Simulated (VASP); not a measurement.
# SnAu3 (P6_3/mmc) in VASP: relaxation of shape and atoms at fixed volume with PBEsol

Aim: the relaxation of shape and atoms at fixed volume of SnAu3 with PBEsol.

Everything below comes from runs of VASP 6.6.1. Logs are shortened: lines on timing, memory, paths and dates and some standing lists are left out, and cuts for length are marked.

**1. The cell of the first run**

Symmetry: P6_3/mmc, No. 194, hexagonal system. The conventional cell has a = 5.959 Å, b = 5.959 Å, c = 5.106 Å, α = 90.00°, β = 90.00°, γ = 120.00°. Sn (site symmetry -6m2) has 12 Au at 2.98 to 3.09 Å within 3.9 Å. Au (site symmetry mm2) has 8 Au at 2.95 to 3.07 Å and 4 Sn at 2.98 to 3.09 Å within 3.9 Å.

**2. Relaxation of shape and atoms at fixed volume, PBEsol (19.63 Å³/atom)**

Contents of INCAR:

```
SYSTEM = SnAu3
PREC = Accurate
ENCUT = 600
EDIFF = 1E-6
ISMEAR = 0
SIGMA = 0.1
LREAL = .FALSE.
LASPH = .TRUE.
NELM = 80
ALGO = Fast
ISIF = 4
LWAVE = .FALSE.
LCHARG = .FALSE.
GGA = PS
IBRION = 2
NSW = 50
EDIFFG = -0.01
```

Contents of KPOINTS:

```
Automatic mesh
0
G
  6 6 8
  0 0 0
```

Contents of POSCAR:

```
SnAu3
1.0
    5.9593553934      0.0000000000      0.0000000000
   -2.9796776967      5.1609531608      0.0000000000
    0.0000000000      0.0000000000      5.1064029220
Sn Au
2 6
Direct
    0.3333333333      0.6666666667      0.7500000000
    0.6666666667      0.3333333333      0.2500000000
    0.1647999313      0.3295998626      0.2500000000
    0.6704001374      0.8352000687      0.2500000000
    0.1647999313      0.8352000687      0.2500000000
    0.8352000687      0.6704001374      0.7500000000
    0.3295998626      0.1647999313      0.7500000000
    0.8352000687      0.1647999313      0.7500000000
```

Potentials or basis: VASP PAW PBE potentials, release 64 (Sn_d, Au).

Run with:

```console
> cat potpaw_PBE.64/Sn_d/POTCAR potpaw_PBE.64/Au/POTCAR > POTCAR
> mpirun -np 1 vasp_std > vasp.out
```

OUTCAR:

```text
SYSTEM = SnAu3
   PREC = Accurate
   ENCUT = 600
   EDIFF = 1E-6
   ISMEAR = 0
   LREAL = .FALSE.
   LASPH = .TRUE.
   NELM = 80
   ISIF = 4
   GGA = PS
   IBRION = 2
   NSW = 50
   EDIFFG = -0.01

 ion  position               nearest neighbor table
   1  0.333  0.667  0.750-   7 2.98   6 2.98   8 2.98   8 2.98   7 2.98   6 2.98   5 3.09   5 3.09
                             3 3.09   3 3.09   4 3.09   4 3.09
   2  0.667  0.333  0.250-   4 2.98   3 2.98   5 2.98   5 2.98   4 2.98   3 2.98   8 3.09   8 3.09
                             6 3.09   6 3.09   7 3.09   7 3.09
   3  0.165  0.330  0.250-   4 2.95   5 2.95   2 2.98   2 2.98   5 3.01   4 3.01   7 3.07   7 3.07
                             8 3.07   8 3.07   1 3.09   1 3.09
   4  0.670  0.835  0.250-   3 2.95   5 2.95   2 2.98   2 2.98   3 3.01   5 3.01   8 3.07   8 3.07
                             6 3.07   6 3.07   1 3.09   1 3.09
   5  0.165  0.835  0.250-   3 2.95   4 2.95   2 2.98   2 2.98   3 3.01   4 3.01   7 3.07   7 3.07
                             6 3.07   6 3.07   1 3.09   1 3.09
   6  0.835  0.670  0.750-   7 2.95   8 2.95   1 2.98   1 2.98   8 3.01   7 3.01   4 3.07   4 3.07
                             5 3.07   5 3.07   2 3.09   2 3.09
   7  0.330  0.165  0.750-   6 2.95   8 2.95   1 2.98   1 2.98   6 3.01   8 3.01   5 3.07   5 3.07
                             3 3.07   3 3.07   2 3.09   2 3.09
   8  0.835  0.165  0.750-   6 2.95   7 2.95   1 2.98   1 2.98   6 3.01   7 3.01   4 3.07   4 3.07
                             3 3.07   3 3.07   2 3.09   2 3.09

  LATTYP: Found a hexagonal cell.
 ALAT       =     5.9593553934
 C/A-ratio  =     0.8568716891

  Lattice vectors:

 A1 = (   5.9593553934,   0.0000000000,   0.0000000000)
 A2 = (  -2.9796776967,   5.1609531608,   0.0000000000)
 A3 = (   0.0000000000,   0.0000000000,   5.1064029220)

Analysis of symmetry for initial positions (statically):
=====================================================================
 Subroutine PRICEL returns:
 Original cell was already a primitive cell.

 Routine SETGRP: Setting up the symmetry group for a
 hexagonal supercell.

 Subroutine GETGRP returns: Found 24 space group operations
 (whereof 12 operations were pure point group operations)
 out of a pool of 24 trial point group operations.

The static configuration has the point symmetry D_3d.
 The point group associated with its full space group is D_6h.

Analysis of symmetry for dynamics (positions and initial velocities):
=====================================================================
 Subroutine PRICEL returns:
 Original cell was already a primitive cell.

 Routine SETGRP: Setting up the symmetry group for a
 hexagonal supercell.

 Subroutine GETGRP returns: Found 24 space group operations
 (whereof 12 operations were pure point group operations)
 out of a pool of 24 trial point group operations.

The dynamic configuration has the point symmetry D_3d.
 The point group associated with its full space group is D_6h.

 Subroutine INISYM returns: Found 24 space group operations
 (whereof 12 operations are pure point group operations),
 and found     1 'primitive' translations

----------------------------------------------------------------------------------------

                                     Primitive cell

  volume of cell :     157.0523

  direct lattice vectors                    reciprocal lattice vectors
     5.959355393  0.000000000  0.000000000     0.167803384  0.096881329  0.000000000
    -2.979677697  5.160953161  0.000000000     0.000000000  0.193762658  0.000000000
     0.000000000  0.000000000  5.106402922     0.000000000  0.000000000  0.195832568

  length of vectors
     5.959355393  5.959355393  5.106402922     0.193762658  0.193762658  0.195832568

  position of ions in fractional coordinates (direct lattice)
     0.333333333  0.666666667  0.750000000
     0.666666667  0.333333333  0.250000000
     0.164799931  0.329599863  0.250000000
     0.670400137  0.835200069  0.250000000
     0.164799931  0.835200069  0.250000000
     0.835200069  0.670400137  0.750000000
     0.329599863  0.164799931  0.750000000
     0.835200069  0.164799931  0.750000000

  ion indices of the primitive-cell ions
   primitive index   ion index
                 1           1
                 2           2
                 3           3
                 4           4
                 5           5
                 6           6
                 7           7
                 8           8

----------------------------------------------------------------------------------------

 KPOINTS: Automatic mesh

Automatic generation of k-mesh.
 Grid dimensions read from file:
 generate k-points for:    6    6    8

 Generating k-lattice:

  Cartesian coordinates                     Fractional coordinates (reciprocal lattice)
     0.027967231  0.016146888  0.000000000     0.166666667  0.000000000  0.000000000
     0.000000000  0.032293776  0.000000000     0.000000000  0.166666667  0.000000000
     0.000000000  0.000000000  0.024479071     0.000000000  0.000000000  0.125000000

  Length of vectors
     0.032293776  0.032293776  0.024479071

  Shift w.r.t. Gamma in fractional coordinates (k-lattice)
     0.000000000  0.000000000  0.000000000

 Subroutine IBZKPT returns following result:
 ===========================================

 Found     35 irreducible k-points:

 Following reciprocal coordinates:
            Coordinates               Weight
  0.000000  0.000000  0.000000      1.000000
  0.166667  0.000000  0.000000      6.000000
  0.333333  0.000000  0.000000      6.000000
  0.500000  0.000000  0.000000      3.000000
  0.166667  0.166667  0.000000      6.000000
  0.333333  0.166667  0.000000     12.000000
[... 16 lines left out ...]
  0.166667  0.000000  0.375000     12.000000
  0.333333  0.000000  0.375000     12.000000
 [... further k-points ...]
   k-points           NKPTS =     35   k-points in BZ     NKDIM =     35   number of bands    NBANDS=     56
   number of dos      NEDOS =    301   number of ions     NIONS =      8
   total plane-waves  NPLWV =  96768
   dimension x,y,z NGX =    48 NGY =   48 NGZ =   42
   dimension x,y,z NGXF=    96 NGYF=   96 NGZF=   84
   ions per type =               2   6
   NGX,Y,Z   is equivalent  to a cutoff of  13.39, 13.39, 13.67 a.u.
   NGXF,Y,Z  is equivalent  to a cutoff of  26.78, 26.78, 27.35 a.u.
 SYSTEM =  SnAu3
   PREC   = accura    normal or accurate (medium, high low for compatibility)
   ISTART =      0    job   : 0-new  1-cont  2-samecut
   ICHARG =      2    charge: 1-file 2-atom 10-const
   ISPIN  =      1    spin polarized calculation?
   LNONCOLLINEAR =      F non collinear calculations
   LSORBIT =      F    spin-orbit coupling
   LASPH  =      T    aspherical Exc in radial PAW
   ENCUT  =  600.0 eV  44.10 Ry    6.64 a.u.  11.90 11.90 10.20*2*pi/ulx,y,z
   NELM   =     80;   NELMIN=  2; NELMDL= -5     # of ELM steps
   EDIFF  = 0.1E-05   stopping-criterion for ELM
   LREAL  =      F    real-space projection
   EDIFFG = -.1E-01   stopping-criterion for IOM
   NSW    =     50    number of steps for IOM
   IBRION =      2    ionic relax: 0-MD 1-quasi-New 2-CG
   NFREE  =      1    steps in history (QN), initial steepest desc. (CG)
   ISIF   =      4    stress and relaxation
   ISYM   =      2    0-nonsym 1-usesym 2-fastsym
   POTIM  = 0.5000    time-step for ionic-motion
   TEBEG  =    0.0;   TEEND  =   0.0 temperature during run
   PSTRESS=    0.0 pullay stress
   NELECT =      94.0000    total number of electrons
   NUPDOWN=      -1.0000    fix difference up-down
   EMIN   =  10.00;   EMAX   =-10.00  energy-range for DOS
   EFERMI =   0.00;   METHOD = LEGACY
   ISMEAR =     0;   SIGMA  =   0.10  broadening in eV -4-tet -1-fermi 0-gaus
   EFERMI_NEDOS =   21; number of points for ismear=-14 and -15
   IALGO  =     68    algorithm
   IMIX   =      4    mixing-type and parameters
     AMIX     =   0.40;   BMIX     =  1.00
     AMIX_MAG =   1.60;   BMIX_MAG =  1.00
  volume/ion in A,a.u.               =      19.63       132.48
  Fermi-wavevector in a.u.,A,eV,Ry     =   1.379651  2.607163 25.897845  1.903438
  Thomas-Fermi vector in A             =   2.504601
   LORBIT       =      0    0 simple, 1 ext, 2 COOP (PROOUT), +10 PAW based schemes
   GGA     = PS    functional components
   LHFCALC =     F    Hartree Fock is set to
   AEXX    =    0.0000 exact exchange contribution
   IVDW    =     0    specifies the selected vdW correction
   LEPSILON=     F    determine dielectric tensor
   LRPA    =     F    only Hartree local field effects (RPA)
 conjugate gradient relaxation of ions
 non-spin polarized calculation
 RMM-DIIS sequential band-by-band and
 Gauss-broadening in eV      SIGMA  =   0.10
  energy-cutoff  :      600.00
  volume of cell :      157.05
 maximum number of plane-waves:      5280
 NGX is ok and might be reduce to    48
   NGX = 23   NGY = 23   NGZ = 21

--------------------------------------- Ionic step        1  -------------------------------------------

 number of electron      94.0000009 magnetization

 Free energy of the ion-electron system (eV)
  ---------------------------------------------------
  ext. energy  EPLUGINS =         0.00000000
  ---------------------------------------------------
  free energy    TOTEN  =       -32.32881234 eV

  energy without entropy =      -32.31801276  energy(sigma->0) =      -32.32341255

------------------------ aborting loop because EDIFF is reached ----------------------------------------

  FORCE on cell =-STRESS in cart. coord.  units (eV):
  Direction    XX          YY          ZZ          XY          YZ          ZX
  --------------------------------------------------------------------------------------
  -------------------------------------------------------------------------------------
  Total       -6.4100351     -6.4100351     -6.0463495      0.0000000      0.0000000     -0.0000000
  in kB      -65.3923137    -65.3923137    -61.6821565      0.0000000      0.0000000     -0.0000000
  external PRESSURE =     -64.1555946 kB  Pullay stress =       0.0000000 kB
[... 153 lines left out ...]
  energy  without entropy=      -32.3184224742  energy(sigma->0) =      -32.32417579

--------------------------------------- Ionic step        5  -------------------------------------------

 number of electron      94.0000001 magnetization

 Free energy of the ion-electron system (eV)
  ---------------------------------------------------
  ext. energy  EPLUGINS =         0.00000000
  ---------------------------------------------------
  free energy    TOTEN  =       -32.33000824 eV

  energy without entropy =      -32.31841995  energy(sigma->0) =      -32.32421409

 E-fermi :   8.6486     XC(G=0): -12.0792

 val. band max:        8.6426939894   @ k =   0.1667   0.0000   0.0000
 cond. band min:       8.7029747041   @ k =   0.3333   0.0000   0.2500
 fundamental gap:      0.0602807147
 Fermi energy:         8.6486462330

 k-point     1 :       0.0000    0.0000    0.0000
  band No.  band energies     occupation
      1     -12.7412      2.00000
      2     -12.7326      2.00000
      3     -12.7205      2.00000
      4     -12.7205      2.00000
      5     -12.7052      2.00000
      6     -12.7052      2.00000
[... 1405 lines left out ...]
     55      13.9164      0.00000
     56      15.2506      0.00000

 [... further k-points ...]

------------------------ aborting loop because EDIFF is reached ----------------------------------------

  FORCE on cell =-STRESS in cart. coord.  units (eV):
  Direction    XX          YY          ZZ          XY          YZ          ZX
  --------------------------------------------------------------------------------------
  -------------------------------------------------------------------------------------
  Total       -6.2277507     -6.2277507     -6.1939088      0.0000000     -0.0000000      0.0000000
  in kB      -63.5327302    -63.5327302    -63.1874905      0.0000000     -0.0000000      0.0000000
  external PRESSURE =     -63.4176503 kB  Pullay stress =       0.0000000 kB
[... 23 lines left out ...]
  FREE ENERGIE OF THE ION-ELECTRON SYSTEM (eV)
  ---------------------------------------------------
  free  energy   TOTEN  =       -32.3300082395 eV

  energy  without entropy=      -32.3184199467  energy(sigma->0) =      -32.32421409

 reached required accuracy - stopping structural energy minimisation
```

Run time: 34 min. Hardware: 1 thread of Intel Xeon 8259CL, shared host; peak memory 0.51 GiB.

What came out:

| Property | Result |
| --- | --- |
| Free energy | -32.3300 eV |
| Energy gained by relaxing | 0.1 meV/atom |
| Ionic steps | 5 |
| Pressure after relaxing | -6.3 GPa |
| Largest force after relaxing | 0.007 eV/Å |
| Band gap on the k mesh | zero (bands 47 and 48 overlap by 2.64 eV) |

Forces in eV/Å, atoms in the order of the input:
```
Sn   0.000  0.000  0.000
Sn   0.000  0.000  0.000
Au   0.000  0.007  0.000
Au  -0.006 -0.003  0.000
Au   0.006 -0.003  0.000
Au   0.000 -0.007  0.000
Au   0.006  0.003  0.000
Au  -0.006  0.003  0.000
```

The path:
```
step  energy change (eV)  largest force (eV/Å)  pressure (GPa)  volume (Å³)
   1              0.0000                0.0199           -6.42       157.05
   2             -0.0006                0.0098           -6.41       157.05
   3             -0.0011                0.0134           -6.35       157.05
   4             -0.0011                0.0141           -6.35       157.05
   5             -0.0012                0.0068           -6.34       157.05
```

Final structure:
```xyz
8
Lattice="5.9426 0.0000 0.0000 -2.9713 5.1465 0.0000 0.0000 0.0000 5.1352" Properties=species:S:1:pos:R:3 pbc="T T T"
Sn    0.0000    3.4310    3.8514
Sn    2.9713    1.7155    1.2838
Au    0.0000    1.6938    1.2838
Au    1.5044    4.2996    1.2838
Au   -1.5044    4.2996    1.2838
Au    2.9713    3.4526    3.8514
Au    1.4669    0.8469    3.8514
Au    4.4757    0.8469    3.8514
```

Caveat: the PAW data sets were made with another functional, which shifts forces and pressure a little; spin-orbit coupling is left out, which moves the levels of the heavy elements.

The gap in the log of VASP goes by the Fermi energy; the results here count the filled bands.